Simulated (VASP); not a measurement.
# Si (I4_1/amd) in VASP: a series of runs, part 2 of 2

VASP 6.6.1. The steps go on from the part before.

### Step 4. Single point, PBE

This run uses another cell than the first one, of 14.75 Å³/atom.

Contents of INCAR:

```
SYSTEM = Si
PREC = Accurate
ENCUT = 520
EDIFF = 1E-6
ISMEAR = -1
SIGMA = 0.1
LREAL = .FALSE.
LASPH = .TRUE.
NELM = 100
ALGO = Normal
ISIF = 2
LWAVE = .FALSE.
LCHARG = .FALSE.
GGA = PE
NBANDS = 11
```

Contents of KPOINTS:

```
regular mesh
0
G
  15 15 15
  0 0 0
```

Contents of POSCAR:

```
Si
1.0
   -2.3555628533      2.3555628533      1.3292650000
    2.3555628533     -2.3555628533      1.3292650000
    2.3555628533      2.3555628533     -1.3292650000
Si
2
Direct
    0.2500000000      0.7500000000      0.5000000000
    0.5000000000      0.5000000000      0.0000000000
```

Potentials or basis: VASP PAW PBE potentials, release 64 (Si).

The run is started by

```sh
$ cat potpaw_PBE.64/Si/POTCAR > POTCAR
$ mpirun -np 1 vasp_std > vasp.out
```

OUTCAR:

```text
SYSTEM = Si
   PREC = Accurate
   ENCUT = 520
   EDIFF = 1E-6
   ISMEAR = -1
   LREAL = .FALSE.
   LASPH = .TRUE.
   NELM = 100
   ISIF = 2
   GGA = PE

 ion  position               nearest neighbor table
   1  0.250  0.750  0.500-   2 2.45   2 2.45   2 2.45   2 2.45   2 3.09   2 3.09   2 3.09   2 3.09

   2  0.500  0.500  0.000-   1 2.45   1 2.45   1 2.45   1 2.45   1 3.09   1 3.09   1 3.09   1 3.09

  LATTYP: Found a body centered tetragonal cell.
 ALAT       =     4.7111257066
 C/A-ratio  =     0.5643088649

  Lattice vectors:

 A1 = (  -2.3555628533,   2.3555628533,   1.3292650000)
 A2 = (   2.3555628533,  -2.3555628533,   1.3292650000)
 A3 = (   2.3555628533,   2.3555628533,  -1.3292650000)

Analysis of symmetry for initial positions (statically):
=====================================================================
 Subroutine PRICEL returns:
 Original cell was already a primitive cell.

 Routine SETGRP: Setting up the symmetry group for a
 body centered tetragonal supercell.

 Subroutine GETGRP returns: Found 16 space group operations
 (whereof  8 operations were pure point group operations)
 out of a pool of 16 trial point group operations.

The static configuration has the point symmetry D_2d.
 The point group associated with its full space group is D_4h.

Analysis of symmetry for dynamics (positions and initial velocities):
=====================================================================
 Subroutine PRICEL returns:
 Original cell was already a primitive cell.

 Routine SETGRP: Setting up the symmetry group for a
 body centered tetragonal supercell.

 Subroutine GETGRP returns: Found 16 space group operations
 (whereof  8 operations were pure point group operations)
 out of a pool of 16 trial point group operations.

The dynamic configuration has the point symmetry D_2d.
 The point group associated with its full space group is D_4h.

 Subroutine INISYM returns: Found 16 space group operations
 (whereof  8 operations are pure point group operations),
 and found     1 'primitive' translations

----------------------------------------------------------------------------------------

                                     Primitive cell

  volume of cell :      29.5026

  direct lattice vectors                    reciprocal lattice vectors
    -2.355562853  2.355562853  1.329265000     0.000000000  0.212263493  0.376147721
     2.355562853 -2.355562853  1.329265000     0.212263493  0.000000000  0.376147721
     2.355562853  2.355562853 -1.329265000     0.212263493  0.212263493  0.000000000

  length of vectors
     3.586683447  3.586683447  3.586683447     0.431906122  0.431906122  0.300185911

  position of ions in fractional coordinates (direct lattice)
     0.250000000  0.750000000  0.500000000
     0.500000000  0.500000000  0.000000000

  ion indices of the primitive-cell ions
   primitive index   ion index
                 1           1
                 2           2

----------------------------------------------------------------------------------------

 KPOINTS: regular mesh

Automatic generation of k-mesh.
 Grid dimensions read from file:
[... 26 lines left out ...]
  0.266667 -0.000000  0.000000      8.000000
  0.333333  0.000000  0.000000      8.000000
[... 16 lines left out ...]
  0.133333  0.133333  0.000000      8.000000
  0.200000  0.133333 -0.000000     16.000000
 [... further k-points ...]
   k-points           NKPTS =    288   k-points in BZ     NKDIM =    288   number of bands    NBANDS=     11
   number of dos      NEDOS =    301   number of ions     NIONS =      2
   total plane-waves  NPLWV =  21952
   dimension x,y,z NGX =    28 NGY =   28 NGZ =   28
   dimension x,y,z NGXF=    56 NGYF=   56 NGZF=   56
   ions per type =               2
   NGX,Y,Z   is equivalent  to a cutoff of  12.98, 12.98, 12.98 a.u.
   NGXF,Y,Z  is equivalent  to a cutoff of  25.96, 25.96, 25.96 a.u.
 SYSTEM =  Si
   PREC   = accura    normal or accurate (medium, high low for compatibility)
   ISTART =      0    job   : 0-new  1-cont  2-samecut
   ICHARG =      2    charge: 1-file 2-atom 10-const
   ISPIN  =      1    spin polarized calculation?
   LNONCOLLINEAR =      F non collinear calculations
   LSORBIT =      F    spin-orbit coupling
   LASPH  =      T    aspherical Exc in radial PAW
   ENCUT  =  520.0 eV  38.22 Ry    6.18 a.u.   6.67  6.67  6.67*2*pi/ulx,y,z
   NELM   =    100;   NELMIN=  2; NELMDL= -5     # of ELM steps
   EDIFF  = 0.1E-05   stopping-criterion for ELM
   LREAL  =      F    real-space projection
   EDIFFG = 0.1E-04   stopping-criterion for IOM
   NSW    =      0    number of steps for IOM
   IBRION =     -1    ionic relax: 0-MD 1-quasi-New 2-CG
   NFREE  =      0    steps in history (QN), initial steepest desc. (CG)
   ISIF   =      2    stress and relaxation
   ISYM   =      2    0-nonsym 1-usesym 2-fastsym
   POTIM  = 0.5000    time-step for ionic-motion
   TEBEG  =    0.0;   TEEND  =   0.0 temperature during run
   PSTRESS=    0.0 pullay stress
   NELECT =       8.0000    total number of electrons
   NUPDOWN=      -1.0000    fix difference up-down
   EMIN   =  10.00;   EMAX   =-10.00  energy-range for DOS
   EFERMI =   0.00;   METHOD = LEGACY
   ISMEAR =    -1;   SIGMA  =   0.10  broadening in eV -4-tet -1-fermi 0-gaus
   EFERMI_NEDOS =   21; number of points for ismear=-14 and -15
   IALGO  =     38    algorithm
   IMIX   =      4    mixing-type and parameters
     AMIX     =   0.40;   BMIX     =  1.00
     AMIX_MAG =   1.60;   BMIX_MAG =  1.00
  volume/ion in A,a.u.               =      14.75        99.55
  Fermi-wavevector in a.u.,A,eV,Ry     =   1.059623  2.002396 15.276620  1.122800
  Thomas-Fermi vector in A             =   2.194975
   LORBIT       =      0    0 simple, 1 ext, 2 COOP (PROOUT), +10 PAW based schemes
   GGA     = PE    functional components
   LHFCALC =     F    Hartree Fock is set to
   AEXX    =    0.0000 exact exchange contribution
   IVDW    =     0    specifies the selected vdW correction
   LEPSILON=     F    determine dielectric tensor
   LRPA    =     F    only Hartree local field effects (RPA)
 non-spin polarized calculation
  energy-cutoff  :      520.00
  volume of cell :       29.50
 maximum number of plane-waves:       813
   NGX = 13   NGY = 13   NGZ = 13

 number of electron       8.0000001 magnetization

 Free energy of the ion-electron system (eV)
  ---------------------------------------------------
  ext. energy  EPLUGINS =         0.00000000
  ---------------------------------------------------
  free energy    TOTEN  =       -10.25799439 eV

  energy without entropy =      -10.23631288  energy(sigma->0) =      -10.24715363

 E-fermi :   9.5583     XC(G=0): -11.0373

 val. band max:        9.4862880985   @ k =   0.2000   0.0667   0.0667
 cond. band min:       9.5585028138   @ k =  -0.2667   0.4667   0.1333
 fundamental gap:      0.0722147153
 Fermi energy:         9.5582634807

 k-point     1 :       0.0000    0.0000    0.0000
  band No.  band energies     occupation
      1      -4.4559      2.00000
      2       7.1333      2.00000
      3       7.1333      2.00000
      4       7.9790      2.00000
      5      11.0899      0.00000
      6      17.0895      0.00000
      7      18.6940      0.00000
      8      18.8688      0.00000
      9      18.8688      0.00000
     10      19.8801      0.00000
     11      20.3865      0.00000
[... 309 lines left out ...]
 k-point    24 :       0.2000    0.1333   -0.0000
  band No.  band energies     occupation
      1      -1.8395      2.00000
      2       6.2296      2.00000
      3       8.0826      2.00000
      4       8.6635      1.99974
      5      10.0016      0.02347
      6      12.1070      0.00000
      7      13.1565      0.00000
      8      13.9605      0.00000
      9      16.0129      0.00000
     10      17.7093      0.00000
     11      20.5685      0.00000

 [... further k-points ...]

------------------------ aborting loop because EDIFF is reached ----------------------------------------

  FORCE on cell =-STRESS in cart. coord.  units (eV):
  Direction    XX          YY          ZZ          XY          YZ          ZX
  --------------------------------------------------------------------------------------
  -------------------------------------------------------------------------------------
  Total        1.0792636      1.0792636      0.5905947      0.0000000      0.0000000      0.0000000
  in kB       58.6107349     58.6107349     32.0729714      0.0000000      0.0000000      0.0000000
  external PRESSURE =      49.7648137 kB  Pullay stress =       0.0000000 kB

 VOLUME and BASIS-vectors are now :
 -----------------------------------------------------------------------------
  energy-cutoff  :      520.00
  volume of cell :       29.50
      direct lattice vectors                 reciprocal lattice vectors
    -2.355562853  2.355562853  1.329265000     0.000000000  0.212263493  0.376147721
     2.355562853 -2.355562853  1.329265000     0.212263493  0.000000000  0.376147721
     2.355562853  2.355562853 -1.329265000     0.212263493  0.212263493  0.000000000

 POSITION                                       TOTAL-FORCE (eV/Angst)
 -----------------------------------------------------------------------------------
      2.35556      0.00000      0.66463        -0.000000     -0.000000     -0.000000
      0.00000      0.00000      1.32926         0.000000      0.000000      0.000000
 -----------------------------------------------------------------------------------
    total drift:                                0.000000      0.000000      0.000000

  FREE ENERGIE OF THE ION-ELECTRON SYSTEM (eV)
  ---------------------------------------------------
  free  energy   TOTEN  =       -10.2579943871 eV

  energy  without entropy=      -10.2363128796  energy(sigma->0) =      -10.24715363
```

OSZICAR:

```text
N       E                     dE             d eps       ncg     rms          rms(c)
DAV:   1     0.506228981317E+01    0.50623E+01   -0.34280E+03  6344   0.610E+02
DAV:   2    -0.988152553272E+01   -0.14944E+02   -0.14388E+02  8164   0.823E+01
DAV:   3    -0.102756418841E+02   -0.39412E+00   -0.39144E+00  8296   0.112E+01
DAV:   4    -0.102771929031E+02   -0.15510E-02   -0.15508E-02  7590   0.873E-01
DAV:   5    -0.102771998682E+02   -0.69651E-05   -0.69643E-05  8051   0.532E-02    0.434E+00
DAV:   6    -0.102653697012E+02    0.11830E-01   -0.46012E-03  7317   0.342E-01    0.253E+00
DAV:   7    -0.102580107682E+02    0.73589E-02   -0.10597E-02  7215   0.554E-01    0.217E-01
DAV:   8    -0.102580101733E+02    0.59496E-06   -0.78709E-04  7485   0.160E-01    0.666E-02
DAV:   9    -0.102579946349E+02    0.15538E-04   -0.35468E-05  7890   0.324E-02    0.329E-02
DAV:  10    -0.102579943871E+02    0.24786E-06   -0.26045E-06  7387   0.106E-02
   1 F= -.10257994E+02 E0= -.10247154E+02  d E =-.216815E-01
```

stdout:

```text
POSCAR found type information on POSCAR Si
 POSCAR found :  1 types and       2 ions
 scaLAPACK will be used
 LDA part: xc-table for (Slater+PW92), standard interpolation
 POSCAR, INCAR and KPOINTS ok, starting setup
 FFT: planning ... GRIDC
 FFT: planning ... GRID_SOFT
 FFT: planning ... GRID
 WAVECAR not read
 entering main loop
```

It took 95 s on 1 thread of Intel Xeon 8259CL, shared host; peak memory 0.2 GiB.

Results:

- Free energy: -10.2580 eV
- Pressure: 5.0 GPa
- Band gap on the k mesh: zero (bands 4 and 5 overlap by 7.08 eV)

Levels at points of the mesh, in eV from the Fermi level:
```
           k point  band 2  band 3  band 4  band 5  band 6  band 7
(0.00, 0.00, 0.00)   -2.42   -2.42   -1.58    1.53    7.53    9.14
```

Caveat: the cell stands under pressure.

### Step 5. The runs side by side

| cell | gap on the mesh (eV) | pressure (GPa) |
| --- | --- | --- |
| a = 3.545 Å, angles 98.1, 98.1, 136.0°, 2 atoms | none | 9.0 |
| a = 3.566 Å, angles 98.0, 98.0, 136.2°, 2 atoms | none | 6.9 |
| a = 3.587 Å, angles 97.9, 97.9, 136.5°, 2 atoms | none | 5.0 |

Alike in all rows: task single point; level PBE; potentials or basis VASP PAW PBE potentials, release 64 (Si); no spin polarisation; k mesh 15 × 15 × 15; cutoff (eV) 520; smearing fermi-dirac 0.1 eV.

Caveats: the cell stands under pressure (at least some runs); the stress differs along the axes, from 5 to 11 GPa (at least some runs).

Total energies depend on the potentials used, so only differences within one code and one set of settings carry meaning.

The gap in the log of VASP goes by the Fermi energy; the results here count the filled bands.